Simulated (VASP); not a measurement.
# ZrHg3 (Pm-3m) in VASP: further runs

Runs on ZrHg3. Level: PBEsol. Tasks: electric field gradients.

All numbers are computed with VASP 6.6.1; they aren't measurements. Logs are shortened: lines on timing, memory, paths and dates and some standing lists are left out, and cuts for length are marked.

## Step 1: The cell of the first run

The structure is cubic, space group Pm-3m (No. 221). Conventional cell: a = 4.394 Å, b = 4.394 Å, c = 4.394 Å, α = 90.00°, β = 90.00°, γ = 90.00°. Zr (site symmetry m-3m) has 12 Hg at 3.11 Å within 4.1 Å. Hg (site symmetry 4/mmm) has 4 Zr at 3.11 Å and 8 Hg at 3.11 Å within 4.1 Å.

## Step 2: Electric field gradients, PBEsol (21.21 Å³/atom)

Input file INCAR:

```
SYSTEM = ZrHg3
PREC     = Accurate       ! precision mode
ENCUT    = 520            ! plane-wave cutoff, eV
EDIFF    = 1E-8           ! SCF threshold, eV
ISMEAR   = -1             ! smearing method
SIGMA    = 0.05           ! smearing width, eV
LREAL    = .FALSE.        ! projectors in reciprocal space
LASPH    = .TRUE.         ! aspherical terms in the spheres
NELM     = 60             ! most SCF steps
ALGO     = Normal         ! electronic algorithm
ISIF     = 2              ! what is computed and relaxed
LWAVE    = .FALSE.        ! write WAVECAR
LCHARG   = .FALSE.        ! write CHGCAR
GGA      = PS             ! functional
LEFG     = .TRUE.       
NBANDS   = 32             ! bands
```

Input file KPOINTS:

```
Automatic mesh
0
G
  8 8 8
  0 0 0
```

Input file POSCAR:

```
ZrHg3
1.0
    4.3941094518      0.0000000000      0.0000000000
    0.0000000000      4.3941094518      0.0000000000
    0.0000000000      0.0000000000      4.3941094518
Zr Hg
1 3
Direct
    0.0000000000      0.0000000000      0.0000000000
    0.0000000000      0.5000000000      0.5000000000
    0.5000000000      0.0000000000      0.5000000000
    0.5000000000      0.5000000000      0.0000000000
```

Potentials or basis: VASP PAW PBE potentials, release 64 (Zr_sv, Hg).

The run is started by

```bash
$ cat potpaw_PBE.64/Zr_sv/POTCAR potpaw_PBE.64/Hg/POTCAR > POTCAR
$ mpirun -np 1 vasp_std > vasp.out
```

OUTCAR:

```text
SYSTEM = ZrHg3
   PREC = Accurate
   ENCUT = 520
   EDIFF = 1E-8
   ISMEAR = -1
   LREAL = .FALSE.
   LASPH = .TRUE.
   NELM = 60
   ISIF = 2
   GGA = PS

 ion  position               nearest neighbor table
   1  0.000  0.000  0.000-   2 3.11   3 3.11   4 3.11   2 3.11   3 3.11   2 3.11   4 3.11   2 3.11
                             3 3.11   4 3.11   3 3.11   4 3.11
   2  0.000  0.500  0.500-   1 3.11   3 3.11   4 3.11   1 3.11   4 3.11   1 3.11   3 3.11   1 3.11
                             3 3.11   4 3.11   4 3.11   3 3.11
   3  0.500  0.000  0.500-   1 3.11   2 3.11   4 3.11   1 3.11   4 3.11   2 3.11   4 3.11   4 3.11
                             1 3.11   2 3.11   1 3.11   2 3.11
   4  0.500  0.500  0.000-   1 3.11   2 3.11   3 3.11   2 3.11   3 3.11   1 3.11   3 3.11   3 3.11
                             1 3.11   2 3.11   2 3.11   1 3.11

  LATTYP: Found a simple cubic cell.
 ALAT       =     4.3941094518

  Lattice vectors:

 A1 = (   4.3941094518,   0.0000000000,   0.0000000000)
 A2 = (   0.0000000000,   4.3941094518,   0.0000000000)
 A3 = (   0.0000000000,   0.0000000000,   4.3941094518)

Analysis of symmetry for initial positions (statically):
=====================================================================
 Subroutine PRICEL returns:
 Original cell was already a primitive cell.

 Routine SETGRP: Setting up the symmetry group for a
 simple cubic supercell.

 Subroutine GETGRP returns: Found 48 space group operations
 (whereof 48 operations were pure point group operations)
 out of a pool of 48 trial point group operations.

The static configuration has the point symmetry O_h .

Analysis of symmetry for dynamics (positions and initial velocities):
=====================================================================
 Subroutine PRICEL returns:
 Original cell was already a primitive cell.

 Routine SETGRP: Setting up the symmetry group for a
 simple cubic supercell.

 Subroutine GETGRP returns: Found 48 space group operations
 (whereof 48 operations were pure point group operations)
 out of a pool of 48 trial point group operations.

The dynamic configuration has the point symmetry O_h .

 Subroutine INISYM returns: Found 48 space group operations
 (whereof 48 operations are pure point group operations),
 and found     1 'primitive' translations

----------------------------------------------------------------------------------------

                                     Primitive cell

  volume of cell :      84.8423

  direct lattice vectors                    reciprocal lattice vectors
     4.394109452  0.000000000  0.000000000     0.227577399  0.000000000  0.000000000
     0.000000000  4.394109452  0.000000000     0.000000000  0.227577399  0.000000000
     0.000000000  0.000000000  4.394109452     0.000000000  0.000000000  0.227577399

  length of vectors
     4.394109452  4.394109452  4.394109452     0.227577399  0.227577399  0.227577399

  position of ions in fractional coordinates (direct lattice)
     0.000000000  0.000000000  0.000000000
     0.000000000  0.500000000  0.500000000
     0.500000000  0.000000000  0.500000000
     0.500000000  0.500000000  0.000000000

  ion indices of the primitive-cell ions
   primitive index   ion index
                 1           1
                 2           2
                 3           3
                 4           4

----------------------------------------------------------------------------------------

 KPOINTS: Automatic mesh

Automatic generation of k-mesh.
 Grid dimensions read from file:
 generate k-points for:    8    8    8

 Generating k-lattice:

  Cartesian coordinates                     Fractional coordinates (reciprocal lattice)
     0.028447175  0.000000000  0.000000000     0.125000000  0.000000000  0.000000000
[... 45 lines left out ...]
   dimension x,y,z NGXF=    72 NGYF=   72 NGZF=   72
   ions per type =               1   3
   NGX,Y,Z   is equivalent  to a cutoff of  13.62, 13.62, 13.62 a.u.
   NGXF,Y,Z  is equivalent  to a cutoff of  27.24, 27.24, 27.24 a.u.
 SYSTEM =  ZrHg3
   PREC   = accura    normal or accurate (medium, high low for compatibility)
   ISTART =      0    job   : 0-new  1-cont  2-samecut
   ICHARG =      2    charge: 1-file 2-atom 10-const
   ISPIN  =      1    spin polarized calculation?
   LNONCOLLINEAR =      F non collinear calculations
   LSORBIT =      F    spin-orbit coupling
   LASPH  =      T    aspherical Exc in radial PAW
   ENCUT  =  520.0 eV  38.22 Ry    6.18 a.u.   8.17  8.17  8.17*2*pi/ulx,y,z
   NELM   =     60;   NELMIN=  2; NELMDL= -5     # of ELM steps
   EDIFF  = 0.1E-07   stopping-criterion for ELM
   LREAL  =      F    real-space projection
   EDIFFG = 0.1E-06   stopping-criterion for IOM
   NSW    =      0    number of steps for IOM
   IBRION =     -1    ionic relax: 0-MD 1-quasi-New 2-CG
   NFREE  =      0    steps in history (QN), initial steepest desc. (CG)
   ISIF   =      2    stress and relaxation
   ISYM   =      2    0-nonsym 1-usesym 2-fastsym
   POTIM  = 0.5000    time-step for ionic-motion
   TEBEG  =    0.0;   TEEND  =   0.0 temperature during run
   PSTRESS=    0.0 pullay stress
   NELECT =      48.0000    total number of electrons
   NUPDOWN=      -1.0000    fix difference up-down
   EMIN   =  10.00;   EMAX   =-10.00  energy-range for DOS
   EFERMI =   0.00;   METHOD = LEGACY
   ISMEAR =    -1;   SIGMA  =   0.05  broadening in eV -4-tet -1-fermi 0-gaus
   EFERMI_NEDOS =   21; number of points for ismear=-14 and -15
   IALGO  =     38    algorithm
   IMIX   =      4    mixing-type and parameters
     AMIX     =   0.40;   BMIX     =  1.00
     AMIX_MAG =   1.60;   BMIX_MAG =  1.00
  volume/ion in A,a.u.               =      21.21       143.14
  Fermi-wavevector in a.u.,A,eV,Ry     =   1.353997  2.558683 24.943668  1.833308
  Thomas-Fermi vector in A             =   2.481206
   LORBIT       =      0    0 simple, 1 ext, 2 COOP (PROOUT), +10 PAW based schemes
   GGA     = PS    functional components
   LHFCALC =     F    Hartree Fock is set to
   AEXX    =    0.0000 exact exchange contribution
   IVDW    =     0    specifies the selected vdW correction
   LEPSILON=     F    determine dielectric tensor
   LRPA    =     F    only Hartree local field effects (RPA)
 non-spin polarized calculation
  energy-cutoff  :      520.00
  volume of cell :       84.84
 maximum number of plane-waves:      2320
 NGX is ok and might be reduce to    36
   NGX = 17   NGY = 17   NGZ = 17

 number of electron      47.9999999 magnetization

 Free energy of the ion-electron system (eV)
  ---------------------------------------------------
  ext. energy  EPLUGINS =         0.00000000
  ---------------------------------------------------
  free energy    TOTEN  =       -11.55121876 eV

  energy without entropy =      -11.51818689  energy(sigma->0) =      -11.53470283

 E-fermi :   5.1233     XC(G=0): -11.6745

 val. band max:        5.1232802231   @ k =   0.2500   0.1250   0.0000
 cond. band min:       5.1373062724   @ k =   0.5000   0.3750   0.3750
 fundamental gap:      0.0140260493
 Fermi energy:         5.1233367671

 k-point     1 :       0.0000    0.0000    0.0000
  band No.  band energies     occupation
      1     -44.1414      2.00000
      2     -22.1740      2.00000
      3     -22.1740      2.00000
      4     -22.1740      2.00000
      5      -4.2884      2.00000
      6      -3.1686      2.00000
[... 829 lines left out ...]
     31      10.9304      0.00000
     32      12.5949      0.00000

 [... further k-points ...]

------------------------ aborting loop because EDIFF is reached ----------------------------------------

  FORCE on cell =-STRESS in cart. coord.  units (eV):
  Direction    XX          YY          ZZ          XY          YZ          ZX
  --------------------------------------------------------------------------------------
  -------------------------------------------------------------------------------------
  Total       -0.8942075     -0.8942075     -0.8942075      0.0000000     -0.0000000      0.0000000
  in kB      -16.8863685    -16.8863685    -16.8863685      0.0000000     -0.0000000      0.0000000
  external PRESSURE =     -16.8863685 kB  Pullay stress =       0.0000000 kB

 VOLUME and BASIS-vectors are now :
 -----------------------------------------------------------------------------
  energy-cutoff  :      520.00
  volume of cell :       84.84
      direct lattice vectors                 reciprocal lattice vectors
     4.394109452  0.000000000  0.000000000     0.227577399  0.000000000  0.000000000
     0.000000000  4.394109452  0.000000000     0.000000000  0.227577399  0.000000000
     0.000000000  0.000000000  4.394109452     0.000000000  0.000000000  0.227577399

 POSITION                                       TOTAL-FORCE (eV/Angst)
 -----------------------------------------------------------------------------------
      0.00000      0.00000      0.00000         0.000000      0.000000      0.000000
      0.00000      2.19705      2.19705         0.000000      0.000000      0.000000
      2.19705      0.00000      2.19705         0.000000      0.000000      0.000000
      2.19705      2.19705      0.00000         0.000000      0.000000      0.000000
 -----------------------------------------------------------------------------------
    total drift:                                0.000000      0.000000      0.000000

  FREE ENERGIE OF THE ION-ELECTRON SYSTEM (eV)
  ---------------------------------------------------
  free  energy   TOTEN  =       -11.5512187610 eV

  energy  without entropy=      -11.5181868899  energy(sigma->0) =      -11.53470283

 Electric field gradients (V/A^2)
---------------------------------------------------------------------
 ion       V_xx      V_yy      V_zz      V_xy      V_xz      V_yz
---------------------------------------------------------------------
   1      -0.000     0.000     0.000     0.000     0.000     0.000
   2     212.348  -106.174  -106.174    -0.000     0.000     0.000
   3    -106.174   212.348  -106.174    -0.000    -0.000    -0.000
   4    -106.174  -106.174   212.348     0.000    -0.000     0.000
---------------------------------------------------------------------

 Electric field gradients after diagonalization (V/A^2)
 (convention: |V_zz| > |V_xx| > |V_yy|)
----------------------------------------------------------------------
 ion       V_xx      V_yy      V_zz     asymmetry (V_yy - V_xx)/ V_zz
----------------------------------------------------------------------
   1       0.000     0.000    -0.000       0.273
   2    -106.174  -106.174   212.348       0.000
   3    -106.174  -106.174   212.348       0.000
   4    -106.174  -106.174   212.348       0.000
----------------------------------------------------------------------

           NMR quadrupolar parameters

 Cq : quadrupolar parameter    Cq=e*Q*V_zz/h
 eta: asymmetry parameters     (V_yy - V_xx)/ V_zz
 Q  : nuclear electric quadrupole moment in mb (millibarn)
----------------------------------------------------------------------
 ion       Cq(MHz)       eta       Q (mb)
----------------------------------------------------------------------
   1      -0.000       0.273       1.000
   2       0.513       0.000       1.000
   3       0.513       0.000       1.000
   4       0.513       0.000       1.000
----------------------------------------------------------------------
```

It took 42 s on 1 thread of Intel Xeon 6975P-C (Granite Rapids), shared host; peak memory 0.25 GiB.

Results:

| Item | Value |
| --- | --- |
| Free energy | -11.5512 eV |
| Pressure | -1.7 GPa |
| Band gap on the k mesh | zero (bands 24 and 25 overlap by 2.02 eV) |
| Largest electric field gradient by atom | Zr +0.0; Hg +212.3 V/Å² |

Electric field gradients, principal values (V/Å²):
| atom | least | middle | greatest (by size) |
| --- | --- | --- | --- |
| 1 Zr | 0.000 | 0.000 | 0.000 |
| 2 Hg | -106.174 | -106.174 | 212.348 |
| 3 Hg | -106.174 | -106.174 | 212.348 |
| 4 Hg | -106.174 | -106.174 | 212.348 |

Caveat: without QUAD_EFG the Cq values of the log hold for a quadrupole moment of 1 mb, not for the nuclei; the PAW data sets were made with another functional, which shifts forces and pressure a little; spin-orbit coupling is left out, which moves the levels of the heavy elements.

[end of part 1 of 2]

The gap in the log of VASP goes by the Fermi energy; the results here count the filled bands.